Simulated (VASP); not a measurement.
# Relaxed cell of LuSb: a test of cutoff and mesh, part 2 of 2

Aim: test the relaxed volume of LuSb against cutoff and mesh. The starting structure is a computed structure from the Materials Project. The first relaxation on each setting starts from this cell expanded by 3 % in volume.

VASP 6.6.1.

Results so far: reference 27.07 Å³ an atom; a cutoff of 170 eV 26.92 Å³ an atom; a 7×7×7 mesh 27.10 Å³ an atom.

## 5. Relaxation with a cutoff of 600 eV

Level of this step: PBEsol, 4f electrons in the core; plane waves and PAW (Lu_3, Sb) (VASP).

Against step 2 the input has ENCUT = 600. This run starts from the cell of an earlier relaxation, which isn't shown; the restart sets up the plane waves anew.

INCAR

```
SYSTEM = LuSb
PREC = Accurate
ENCUT = 600
EDIFF = 1E-06
NELM = 100
ISMEAR = 1
SIGMA = 0.15
LREAL = .FALSE.
ALGO = Normal
GGA = PS
NBANDS = 13
LORBIT = 11
LWAVE = .FALSE.
LCHARG = .FALSE.
KPAR = 4
IBRION = 2
NSW = 50
ISIF = 3
EDIFFG = -0.004
```

POSCAR

```
LuSb
1.0
    0.0000000000      3.0025306534      3.0025306534
    3.0025306534      0.0000000000      3.0025306534
    3.0025306534      3.0025306534      0.0000000000
Lu Sb
1 1
Direct
    0.0000000000      0.0000000000      0.0000000000
    0.5000000000      0.5000000000      0.5000000000
```

KPOINTS

```
Automatic mesh
0
Gamma
12 12 12
0 0 0
```

Potentials, in the order of the species: Lu_3 and Sb (PBE family, release 64).

The run is started by

```console
$ mpirun -np 4 vasp_std
```

The program printed:

```text
[... set-up lines as in an earlier step ...]
 entering main loop
       N       E                     dE             d eps       ncg     rms          rms(c)
DAV:   1     0.415666210887E+02    0.41567E+02   -0.67401E+03  2808   0.117E+03
DAV:   2    -0.966918607338E+01   -0.51236E+02   -0.48080E+02  3171   0.397E+02
DAV:   3    -0.116635022057E+02   -0.19943E+01   -0.19704E+01  2612   0.518E+01
DAV:   4    -0.116827624321E+02   -0.19260E-01   -0.19145E-01  3232   0.386E+00
[...]
DAV:  10    -0.115243170815E+02   -0.12758E-05   -0.12672E-04  3222   0.831E-02    0.774E-02
DAV:  11    -0.115243126737E+02    0.44078E-05   -0.24146E-05  3375   0.669E-02    0.720E-03
DAV:  12    -0.115243127463E+02   -0.72588E-07   -0.51584E-07  1076   0.820E-03
   1 F= -.11524313E+02 E0= -.11524390E+02  d E =-.115243E+02
[...]
reached required accuracy - stopping structural energy minimisation
```

Elapsed: 30 s, on 4 MPI ranks of Intel Xeon Platinum 8488C (Sapphire Rapids), shared host; peak memory 0.98 GiB; 96 s of CPU time.

OUTCAR, selected parts (step 5):

```text
  Total       -0.0037179     -0.0037179     -0.0037179      0.0000000      0.0000000      0.0000000
  in kB       -0.1100320     -0.1100320     -0.1100320      0.0000000      0.0000000      0.0000000
  external PRESSURE =      -0.1100320 kB  Pullay stress =       0.0000000 kB

 POSITION                                       TOTAL-FORCE (eV/Angst)
 -----------------------------------------------------------------------------------
      0.00000      0.00000      0.00000        -0.000000      0.000000     -0.000000
      3.00253      3.00253      3.00253         0.000000      0.000000      0.000000
 -----------------------------------------------------------------------------------
    total drift:                               -0.000000      0.000000      0.000000

  FREE ENERGIE OF THE ION-ELECTRON SYSTEM (eV)
  ---------------------------------------------------
  free  energy   TOTEN  =       -11.5243127463 eV

  energy  without entropy=      -11.5245430305  energy(sigma->0) =      -11.52438951

[... 2 parts as in an earlier step ...]

[... 2 further parts left out ...]
[key lines of the parts left out:]
E-fermi :   5.2795
```

With a cutoff of 600 eV the cell ends at 27.068 Å³ an atom, +0.00 % from the reference.

## 6. Relaxation with an 18×18×18 mesh

Against step 2 the input has an 18×18×18 mesh. This run starts from the cell of an earlier relaxation, which isn't shown; the restart sets up the plane waves anew.

Changes to INCAR since step 5:

```diff
@@ -2,3 +2,3 @@
 PREC = Accurate
-ENCUT = 600
+ENCUT = 450
 EDIFF = 1E-06
```

POSCAR

```
LuSb
1.0
    0.0000000000      3.0018763384      3.0018763384
    3.0018763384      0.0000000000      3.0018763384
    3.0018763384      3.0018763384      0.0000000000
Lu Sb
1 1
Direct
    0.0000000000      0.0000000000      0.0000000000
    0.5000000000      0.5000000000      0.5000000000
```

KPOINTS

```
Automatic mesh
0
Gamma
18 18 18
0 0 0
```

The run is started by

```console
$ mpirun -np 4 vasp_std
```

The program printed:

```text
[... set-up lines as in an earlier step ...]
 entering main loop
       N       E                     dE             d eps       ncg     rms          rms(c)
DAV:   1     0.362357476002E+02    0.36236E+02   -0.58446E+03  7675   0.966E+02
DAV:   2    -0.100830136479E+02   -0.46319E+02   -0.43876E+02  8653   0.369E+02
DAV:   3    -0.116678296020E+02   -0.15848E+01   -0.15712E+01  7122   0.461E+01
DAV:   4    -0.116813372856E+02   -0.13508E-01   -0.13395E-01  8616   0.324E+00
[...]
DAV:  10    -0.115237836004E+02   -0.28910E-05   -0.85962E-05  8725   0.657E-02    0.602E-02
DAV:  11    -0.115237804581E+02    0.31423E-05   -0.19058E-05  9224   0.590E-02    0.438E-03
DAV:  12    -0.115237803663E+02    0.91804E-07   -0.40813E-07  2835   0.753E-03
   1 F= -.11523780E+02 E0= -.11523848E+02  d E =-.115238E+02
[...]
reached required accuracy - stopping structural energy minimisation
```

Run time: 33 s. Hardware: 4 MPI ranks; peak memory 1 GiB.

OUTCAR, selected parts (step 6):

```text
  Total       -0.0038491     -0.0038491     -0.0038491      0.0000000     -0.0000000     -0.0000000
  in kB       -0.1139895     -0.1139895     -0.1139895      0.0000000     -0.0000000     -0.0000000
  external PRESSURE =      -0.1139895 kB  Pullay stress =       0.0000000 kB

 POSITION                                       TOTAL-FORCE (eV/Angst)
 -----------------------------------------------------------------------------------
      0.00000      0.00000      0.00000         0.000000      0.000000     -0.000000
      3.00188      3.00188      3.00188        -0.000000     -0.000000      0.000000
 -----------------------------------------------------------------------------------
    total drift:                               -0.000000      0.000000      0.000000

  FREE ENERGIE OF THE ION-ELECTRON SYSTEM (eV)
  ---------------------------------------------------
  free  energy   TOTEN  =       -11.5237803663 eV

  energy  without entropy=      -11.5239827374  energy(sigma->0) =      -11.52384782

[... 1 part as in an earlier step ...]

[... 3 further parts left out ...]
[key lines of the parts left out:]
E-fermi :   5.3553
```

With an 18×18×18 mesh the cell ends at 27.051 Å³ an atom, -0.06 % from the reference.

## 7. Comparison

```csv
run,volume (Å³/atom),change (%),pressure left (GPa),core minutes
reference,27.068,-,-0.01,3.69
a cutoff of 170 eV,26.921,-0.54,0.0,1.55
a 7×7×7 mesh,27.095,0.1,-0.01,1.92
a cutoff of 600 eV,27.068,0.0,-0.01,5.4
an 18×18×18 mesh,27.051,-0.06,-0.01,8.53
```

Core minutes are wall time times ranks, summed over the relaxations behind a row (those for a bulk modulus apart), on shared hosts.

## 8. Summary of results

```
volume of the reference                          : 27.07 Å³/atom
volume against the reference, a cutoff of 170 eV : -0.54 %
volume against the reference, a 7×7×7 mesh       : +0.10 %
volume against the reference, a cutoff of 600 eV : +0.00 %
volume against the reference, an 18×18×18 mesh   : -0.06 %
```

**Reading.** The volume moves most with a cutoff of 170 eV: -0.54 % against the reference (450 eV, 12×12×12 mesh). On finer settings it changes by +0.00 % with a cutoff of 600 eV and -0.06 % with an 18×18×18 mesh. A cell that shrinks at the lower cutoff is the usual mark of Pulay stress, the error that a plane-wave basis makes when it is kept while the volume changes. Further runs on this material are not shown.

[Lines on the potential files, build, host, timing and source positions are cut from VASP's logs without a mark.]

[Logs are printed without paths, hosts, clocks, repeated set-up lines and the standing remarks that a program may print on its own settings, such as how far it seeks lower states.]

[Hosts, paths, dates, database ids (printed as entryN), source tags and the programs' standing remarks are cut or masked in the printed files.]
